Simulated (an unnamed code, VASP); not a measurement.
# Mg2Ge in two plane-wave programs

Aim: how closely do two programs agree when they are given the same cell, functional and k mesh? The cell comes out of the VASP series on this material, whose earlier steps may have relaxed, scaled or displaced it; both programs get it as it stands.

Main program and level: unnamed code; plane waves, with VASP 6.6.1 beside it; relaxation of cell and atoms at LDA and relaxation of cell and atoms at PBE.

## Step 1: The structure

Symmetry: Fm-3m, No. 225, cubic system. The conventional cell has a = 6.271 Å, b = 6.271 Å, c = 6.271 Å, α = 90.00°, β = 90.00°, γ = 90.00°. Ge has 8 Mg at 2.72 Å nearest. Nearest to Mg lie 4 Ge at 2.72 Å. Farther neighbours are not listed.

## Step 2: VASP: relaxation of cell and atoms, LDA

The relaxed volume is the usual yardstick between codes: its relative difference is about their pressure difference at one cell divided by the bulk modulus.

Lines of VASP's logs that name or quote its potential files are left out.

The input, INCAR:

```
SYSTEM = Mg2Ge
PREC = Accurate
ENCUT = 450
EDIFF = 1E-06
NELM = 100
ISMEAR = 1
SIGMA = 0.15
LREAL = .FALSE.
ALGO = Normal
GGA = CA
NBANDS = 15
LORBIT = 11
LWAVE = .FALSE.
LCHARG = .FALSE.
KPAR = 4
IBRION = 2
NSW = 50
ISIF = 3
EDIFFG = -0.006
```

The input, POSCAR:

```
Mg2Ge
1.0
    0.0000000000      3.1356618494      3.1356618494
    3.1356618494      0.0000000000      3.1356618494
    3.1356618494      3.1356618494      0.0000000000
Ge Mg
1 2
Direct
    0.0000000000      0.0000000000      0.0000000000
    0.7500000000      0.7500000000      0.7500000000
    0.2500000000      0.2500000000      0.2500000000
```

The input, KPOINTS:

```
Automatic mesh
0
Gamma
10 10 10
0 0 0
```

Potentials, in the order of the species: Ge_d and Mg (LDA family, release 64).

Command:

```sh
$ mpirun -np 4 vasp_std
```

Numbers of over 12 decimals in the logs are rounded to 6 here.

Log:

```text
[banner, memory and clock lines left out]
running    4 mpi-ranks, on    1 nodes
 distrk:  each k-point on    1 cores,    4 groups
 distr:  one band on    1 cores,    1 groups

 POSCAR found type information on POSCAR GeMg
 POSCAR found :  2 types and       3 ions
 LDA part: xc-table for (Slater(with rela. corr.)+CA(PZ))
 , standard interpolation
 POSCAR, INCAR and KPOINTS ok, starting setup
 FFT: planning ... GRIDC
 FFT: planning ... GRID_SOFT
 FFT: planning ... GRID
 WAVECAR not read
 entering main loop
       N       E                     dE             d eps       ncg     rms          rms(c)
DAV:   1     0.817083217608E+02    0.81708E+02   -0.82446E+03  1480   0.185E+03
DAV:   2     0.189901314500E+00   -0.81518E+02   -0.78295E+02  1466   0.416E+02
DAV:   3    -0.101859573786E+02   -0.10376E+02   -0.10335E+02  1809   0.906E+01
DAV:   4    -0.104644406087E+02   -0.27848E+00   -0.27844E+00  1627   0.155E+01
DAV:   5    -0.104699336893E+02   -0.54931E-02   -0.54930E-02  1868   0.238E+00    0.346E+00
DAV:   6    -0.999647503968E+01    0.47346E+00   -0.54490E-01  1746   0.388E+00    0.176E+00
DAV:   7    -0.989673158854E+01    0.99743E-01   -0.26950E-01  1760   0.323E+00    0.536E-01
DAV:   8    -0.989380817073E+01    0.29234E-02   -0.18442E-02  1753   0.202E+00    0.117E-01
DAV:   9    -0.989341998875E+01    0.38818E-03   -0.16161E-03  1858   0.689E-01    0.292E-02
DAV:  10    -0.989340477103E+01    0.15218E-04   -0.80767E-05  1683   0.641E-02    0.748E-03
DAV:  11    -0.989340690075E+01   -0.21297E-05   -0.10500E-05  1774   0.303E-02    0.516E-03
DAV:  12    -0.989340608864E+01    0.81211E-06   -0.22157E-06  1469   0.147E-02
   1 F= -.98934061E+01 E0= -.98935138E+01  d E =-.989341E+01
 curvature:   0.00 expect dE= 0.000E+00 dE for cont linesearch  0.000E+00
 trial: gam= 0.00000 g(F)=  0.205E-48 g(S)=  0.301E-04 ort = 0.000E+00 (trialstep = 0.100E+01)
 search vector abs. value=  0.301E-04
 bond charge predicted
       N       E                     dE             d eps       ncg     rms          rms(c)
DAV:   1    -0.989366839819E+01   -0.26150E-03   -0.32107E-03  1774   0.935E-01    0.880E-02
DAV:   2    -0.989347804772E+01    0.19035E-03   -0.30462E-04  1725   0.276E-01    0.439E-02
DAV:   3    -0.989342763644E+01    0.50411E-04   -0.63194E-05  1739   0.110E-01    0.136E-02
DAV:   4    -0.989342208562E+01    0.55508E-05   -0.43969E-06  1522   0.297E-02    0.519E-03
DAV:   5    -0.989342190275E+01    0.18287E-06   -0.13853E-07   775   0.385E-03
   2 F= -.98934219E+01 E0= -.98935286E+01  d E =-.158141E-04
 trial-energy change:   -0.000016  1 .order   -0.000012   -0.000030    0.000005
 step:   0.8470(harm=  0.8470)  dis= 0.00000  next Energy=    -9.893419 (dE=-0.127E-04)
 reached required accuracy - stopping structural energy minimisation
```

OUTCAR, selected parts (step 2):

```text
ion  position               nearest neighbor table
   1  0.000  0.000  0.000-   2 2.72   2 2.72   2 2.72   2 2.72   3 2.72   3 2.72   3 2.72   3 2.72

  LATTYP: Found a face centered cubic cell.
 ALAT       =     6.2713236988

 Subroutine GETGRP returns: Found 48 space group operations
 (whereof 48 operations were pure point group operations)

The static configuration has the point symmetry O_h .

 Found     47 irreducible k-points:

   k-points           NKPTS =     47   k-points in BZ     NKDIM =     47   number of bands    NBANDS=     15

   dimension x,y,z NGX =    32 NGY =   32 NGZ =   32
   dimension x,y,z NGXF=    64 NGYF=   64 NGZF=   64

   ENCUT  =  450.0 eV  33.07 Ry    5.75 a.u.   7.67  7.67  7.67*2*pi/ulx,y,z

   NELECT =      18.0000    total number of electrons

 k-points in reciprocal lattice and weights: Automatic mesh
   0.00000000  0.00000000  0.00000000       0.001
   0.10000000  0.00000000  0.00000000       0.008
   0.20000000  0.00000000  0.00000000       0.008
   0.30000000  0.00000000  0.00000000       0.008
   0.40000000  0.00000000  0.00000000       0.008
   0.50000000  0.00000000  0.00000000       0.004
   0.10000000  0.10000000  0.00000000       0.006
   0.20000000  0.10000000  0.00000000       0.024
   0.30000000  0.10000000  0.00000000       0.024
[...]
-0.30000000  0.40000000  0.20000000       0.024
  -0.30000000  0.50000000  0.20000000       0.012

 average (electrostatic) potential at core
       1 -75.4131       2 -38.1495       3 -38.1495

 E-fermi :   3.7053

 k-point     1 :       0.0000    0.0000    0.0000
  band No.  band energies     occupation
    ...
      5     -20.1111      2.00000
      6      -6.3462      2.00000
      7       3.6616      1.47026
      8       3.6616      1.47026
      9       3.6616      1.47026
     10       4.8947     -0.00000
     11       6.5811     -0.00000
     12       6.5811     -0.00000
     13       6.5811     -0.00000
     14       9.9123      0.00000
    ...

 k-point     2 :       0.1000    0.0000    0.0000
  band No.  band energies     occupation
    ...
      5     -20.1111      2.00000
      6      -6.2584      2.00000
      7       2.6542      2.00000
      8       3.5528      2.05347
      9       3.5528      2.05347
     10       5.4274     -0.00000
     11       6.7784      0.00000
     12       6.7784      0.00000
     13       6.8764      0.00000
     14       9.2570      0.00000
    ...

 k-point     3 :       0.2000    0.0000    0.0000
  band No.  band energies     occupation
    ...
      5     -20.1110      2.00000
      6      -6.0051      2.00000
      7       1.2433      2.00000
      8       3.3219      2.00180
      9       3.3219      2.00180
     10       5.3512     -0.00000
     11       7.0524      0.00000
     12       7.0524      0.00000
     13       8.0320      0.00000
     14       8.8701      0.00000
    ...

  Total        0.0045117      0.0045117      0.0045117     -0.0000000      0.0000000     -0.0000000
  in kB        0.1173699      0.1173699      0.1173699     -0.0000000      0.0000000     -0.0000000
  external PRESSURE =       0.1173699 kB  Pullay stress =       0.0000000 kB

  energy-cutoff  :      450.00
  volume of cell :       61.59
      direct lattice vectors                 reciprocal lattice vectors
     0.000000000  3.134402622  3.134402622    -0.159520030  0.159520030  0.159520030
     3.134402622  0.000000000  3.134402622     0.159520030 -0.159520030  0.159520030
     3.134402622  3.134402622  0.000000000     0.159520030  0.159520030 -0.159520030

 POSITION                                       TOTAL-FORCE (eV/Angst)
 -----------------------------------------------------------------------------------
      0.00000      3.13440      3.13440         0.000000      0.000000      0.000000
      4.70160      4.70160      4.70160         0.000000     -0.000000     -0.000000
      1.56720      1.56720      1.56720        -0.000000      0.000000      0.000000
 -----------------------------------------------------------------------------------
    total drift:                               -0.000000     -0.000000      0.000000

  FREE ENERGIE OF THE ION-ELECTRON SYSTEM (eV)
  ---------------------------------------------------
  free  energy   TOTEN  =        -9.8934219027 eV

  energy  without entropy=       -9.8937420974  energy(sigma->0) =       -9.89352863

 reached required accuracy - stopping structural energy minimisation

 total charge
# of ion       s       p       d       tot
------------------------------------------
    1        1.128   1.427   9.964  12.519
    2        0.192   0.154   0.026   0.372
    3        0.192   0.154   0.026   0.372
--------------------------------------------------
tot          1.512   1.734  10.017  13.263

[... 3 further parts left out ...]
```

The gap is under twice the smearing width, so the edge states are partly filled and the run can't tell a small gap from a semimetal. Methfessel-Paxton smearing is not meant for a cell with a gap. The run keeps the 48 symmetry operations of its start, so it cannot find a distortion of lower symmetry.

## Step 3: unnamed code: relaxation of cell and atoms, LDA

The unnamed code runs on its default PAW (the set named soft_2) files.

The same cell, functional (in two slightly different forms), mesh and smearing now go to the unnamed code, which takes its cutoff from its data sets.

The input, input.yaml:

```yaml
crystal:
  lattice:
    - [0.0, 3.1356618494, 3.1356618494]
    - [3.1356618494, 0.0, 3.1356618494]
    - [3.1356618494, 3.1356618494, 0.0]
  atoms:
    - { symbol: Ge, position: [0.0, 0.0, 0.0] }
    - { symbol: Mg, position: [0.75, 0.75, 0.75] }
    - { symbol: Mg, position: [0.25, 0.25, 0.25] }
hamiltonian:
  xc: lda
  pseudopotentials: { kind: paw }
kpoints:
  mp_grid: { grid: [10, 10, 10] }
scf:
  occupations: { method: methfessel_paxton, width: 0.15 }
relax:
  f_tol: 0.01
  max_steps: 60
  cell: { stress_tol: 0.05 }
output:
  forces: true
  stress: true
```

Command:

```sh
$ dft run input.yaml --threads 4 --pin off --max-ram 9216MiB --backend cpu --events-out ev --progress --plain --runs-dir out
```

Log:

```text
Engine: dft, aarch64-unknown-linux-gnu
Pseudopotentials: kind: paw
Pseudopotential: Ge, paw, valence charge 14, recommended cutoff 420 eV (normal), Ge.paw
Pseudopotential: Mg, paw, valence charge 10, recommended cutoff 420 eV (normal), Mg.paw
Functional definition: SPW92
  exchange = slater_x
  correlation = pw_c
Crystal: 3 atoms, lattice volume = 61.662 Å³
Basis set: ecut = 420 eV, 1243 PW (Γ)
Bands: 21, of which v1, the nominal top of the filled ones, is band 17 counted from 1 (16 counted from 0)
Symmetry: 48 space group operations
Space group: Fm-3m (ITA 225), of the structure as read, at distance tolerance 4.0e-5 Å
k-points: 47 of 1000
Non-local potential: Ge, projectors of the file, l = 0: 2, l = 1: 2, l = 2: 3, l = 3: 1
Non-local potential: Mg, projectors of the file, l = 0: 3, l = 1: 2, l = 2: 1
PAW form: soft (Blöchl's): semilocal exchange-correlation on the pseudo side does not see the compensation charge
PAW frozen core: Ge, regenerated for the run's functional, and the local potential with it (the file was generated under x = pbe(κ = 0.804, μ = 0.219515), c = pbe(β = 0.066725))
PAW frozen core: Mg, regenerated for the run's functional, and the local potential with it (the file was generated under x = pbe(κ = 0.804, μ = 0.219515), c = pbe(β = 0.066725))
PAW one-centre angular grid: Ge, 590 points (default); XC on 64 Gauss nodes
PAW one-centre angular grid: Mg, 110 points (default); XC on 64 Gauss nodes
Initial density: superposition of atomic densities (neutral atoms: chi_scale 0, normalization atom), corrected by the library's trained network
Initial wavefunctions: pseudopotential atomic-orbital guess
Functional: x = slater, c = lda
SCF iter   1: F=—  HF=-8019.876565 eV  |F-HF|=—  |Δ(HF+E_count)|=         —  Δρ=7.36e-3  dr2=2.64e-2  ethr=1.77e-3  ⟨swp⟩=5.2  Hψ=4206  notcnv=0
preconditioner: auto → none  [insulator: Δε(μ)=0.277 eV  Ē_g=7.597 eV  σ=0.150 eV  W_gap=0.55  n_scr=14 (ndim 8)  ℏωp=13.4 eV  f_vac=0.035  D(μ)=0.13/eV (n_scr^D=0)  ε∞_Penn≈4.1]
SCF iter   2: F=—  HF=-8019.863653 eV  |F-HF|=—  |Δ(HF+E_count)|=   1.29e-2  S|Δr|=    0.00e0  Δρ=3.09e-3  dr2=2.99e-3  ethr=7.77e-5  ⟨swp⟩=2.5  Hψ=1961  notcnv=0
SCF iter   3: F=—  HF=-8019.862756 eV  |F-HF|=—  |Δ(HF+E_count)|=   8.97e-4  S|Δr|=    0.00e0  Δρ=1.04e-3  dr2=5.50e-4  ethr=8.79e-6  ⟨swp⟩=2.0  Hψ=1785  notcnv=0
SCF iter   4: F=—  HF=-8019.862543 eV  |F-HF|=—  |Δ(HF+E_count)|=   2.13e-4  S|Δr|=    0.00e0  Δρ=2.56e-4  dr2=2.47e-5  ethr=1.62e-6  ⟨swp⟩=2.0  Hψ=1410  notcnv=0
SCF iter   5: F=—  HF=-8019.862539 eV  |F-HF|=—  |Δ(HF+E_count)|=   3.82e-6  S|Δr|=    0.00e0  Δρ=6.17e-5  dr2=8.38e-7  ethr=7.28e-8  ⟨swp⟩=2.0  Hψ=1772  notcnv=0
SCF iter   6: F=-8019.862539 eV  HF=-8019.862539 eV  |F-HF|=3.28e-8  |Δ(HF+E_count)|=   7.04e-7  S|Δr|=    0.00e0  Δρ=1.08e-5  dr2=3.47e-8  ethr=2.94e-10  ⟨swp⟩=5.0  Hψ=3391  notcnv=0
SCF 1 converged in 6 iterations: F = -8019.862539 eV  dr2 = 3.47e-8
  greatest PAW one-centre occupation: 1.000 electrons in one spin orbital (limit 2), on the Mg atom at site 2 (counted from 0), in its partial waves of l = 1
relax step   1: F+E_penalty+E_count = -8019.86253861 eV  Δ(F+E_penalty+E_count) = +0.000e0 eV  max|allowed force component| = 1.850e-17 eV/Å  Δτ_max = 0.0000 Å  P = +0.408 GPa  Ω = 61.662 Å³  (6 SCF iters, dr2 threshold 1.00e-7 eV, accepted)
[...]
relax step   2: F+E_penalty+E_count = -8019.86305470 eV  Δ(F+E_penalty+E_count) = -5.161e-4 eV  max|allowed force component| = 6.630e-17 eV/Å  Δτ_max = 0.0000 Å  P = -0.052 GPa  Ω = 62.162 Å³  energy of the carried Pulay correction = -3.397e-5 eV  (3 SCF iters, dr2 threshold 3.00e-7 eV, accepted)
[...]
relax step   3: F+E_penalty+E_count = -8019.86306801 eV  Δ(F+E_penalty+E_count) = -1.331e-5 eV  max|allowed force component| = 6.785e-17 eV/Å  Δτ_max = 0.0000 Å  P = -0.001 GPa  Ω = 62.105 Å³  energy of the carried Pulay correction = -3.011e-5 eV  (3 SCF iters, dr2 threshold 6.77e-9 eV, accepted)
[...]
relax step   4: F+E_penalty+E_count = -8019.86309627 eV  Δ(F+E_penalty+E_count) = -2.826e-5 eV  max|allowed force component| = 5.358e-17 eV/Å  Δτ_max = 0.0000 Å  P = -0.001 GPa  Ω = 62.105 Å³  stress off target by 8.53e-4 GPa  SCF on the basis re-selected at this cell (its energy is not comparable with the rows above)  (5 SCF iters)
basis re-selected at this cell: Δ(F+E_penalty+E_count) = -2.826e-5 eV, ΔP = -0.000 GPa vs the last step (what re-selecting the basis moved, of the pressure what is left beyond the Pulay correction that the steps carried, after the strain that the cell walked since its last selection, with what the two solves' SCF thresholds leave and, on support functions, any second-order correction that the steps lacked; it is no m [...]
SCF converged after 5 iterations
Stability not checked: this state was not tested for a lower state beside it, because cold or Methfessel-Paxton smearing, or corrected tetrahedra, fill the levels in a way that the test cannot read (fill_not_monotonic; see scf.lower_state_search)
Free energy (F): -8019.863096 eV
Harris-Foulkes:  -8019.863096 eV  (|F-HF|=1.82e-12)
Internal energy: -8019.863440 eV  (E = F + TS)
E sigma→0 (E₀):  -8019.863182 eV
Entropy (-TS):   0.000344 eV (0.115 meV/atom)
Fermi energy:    7.152692 eV
Step filling:    the computed levels leave a gap of 0.1007 eV = 0.7 smearing widths at the electron count; against every level under it full and every level over it empty, smearing changes F+E_penalty+E_count by +0.214 meV and its σ→0 estimate by +0.128 meV
--- Per-component energies (eV) ---
  E_band       = -842.819861
  E_kinetic    = 265.941018
  E_local      = -5675.313980  (includes V_loc(G=0)·N_el)
  E_nonlocal   = 614.316545
  E_hartree    = 2234.193324
  E_xc         = -133.905215
  E_vxc        = -141.439553  (∫ρ·V_xc dr)
  E_paw        = -2483.896568  (= ΣΔE_a)
  E_vpaw       = -374.710805  (= ΣTr[D̂ρ^β])
  E_aug_tail   = 0.000277  (compensation charges beyond the density's cutoff)
  E_ewald      = -2843.408126
  E_core_change = 2.209285  (= ΣΔE_core)
  E_smearing   = 0.000344  (= −TS)
  E_closure    = -0.000000  (closes the sum)
  Σ components = -8019.863096   (vs F -8019.863096, Δ=0.00e0)
--- Forces (eV/Å), atoms counted from 1 ---
  atom   1  Ge    -0.00000000     0.00000000     0.00000000
  atom   2  Mg     0.00000000    -0.00000000    -0.00000000
  atom   3  Mg    -0.00000000     0.00000000     0.00000000
  max |Σ_I F_I| component: 4.63e-17 eV/Å
--- Stress (GPa, compression-positive) ---
       -0.000853      -0.000000      -0.000000
        0.000000      -0.000853      -0.000000
        0.000000      -0.000000      -0.000853
  P = ⅓ Tr σ = -0.0009 GPa (-0.009 kbar)
--- Relaxed structure (3 steps of the walk, 3 accepted, 1 SCFs on fresh bases) ---
  F+E_penalty+E_count = -8019.86309627 eV   max|allowed force component| = 5.358e-17 eV/Å   (the final SCF, on the basis selected at the relaxed cell)
  cell:  # Å, volume = 62.1051 Å³
    - [0, 3.143154, 3.143154]
    - [3.143154, 0, 3.143154]
    - [3.143154, 3.143154, 0]
  atoms:
    - { symbol: Ge, position: [0, 0, 0] }
    - { symbol: Mg, position: [0.75, 0.75, 0.75] }
    - { symbol: Mg, position: [0.25, 0.25, 0.25] }
```

Elapsed: 2.9 s, on 4 threads of Arm Neoverse V1, shared host; peak memory 0.37 GiB.

## Step 4: Side by side

Known differences besides the PAW data sets themselves: the two LDA forms differ slightly; both relaxations stop at a tolerance, which leaves soft axes loose, and VASP keeps its plane-wave basis; the data sets hold 34 valence electrons in the unnamed code (default PAW (the set named soft_2) files) and 18 in VASP; the cutoff is 420 eV in the unnamed code and 450 eV in VASP; the unnamed code makes its cores anew for this functional, VASP keeps those of its LDA data sets; the unnamed code adds a Pulay correction to the stress that steers its cell, VASP none. Total energies have different zeros and are not compared.

The two programs side by side:

```tsv
quantity	unnamed code	VASP	difference
volume (Å³)	62.11	61.59	+0.84 %
edge a after relaxation, in the typed setting (Å)	4.445	4.433	+0.28 %
```

The walks stopped with 0.00 GPa left in the unnamed code and 0.01 GPa in VASP; each walk ends within a tolerance, so the volume difference is uncertain by about these residues over the bulk modulus, most in soft cells.

[end of part 1 of 2]

[Lines on the potential files, build, host, timing and source positions are cut from VASP's logs without a mark.]

[Logs are printed without paths, hosts, clocks, repeated set-up lines and the standing remarks that a program may print on its own settings, such as how far it seeks lower states.]

[Hosts, paths, dates, database ids (printed as entryN), source tags and the programs' standing remarks are cut or masked in the printed files.]
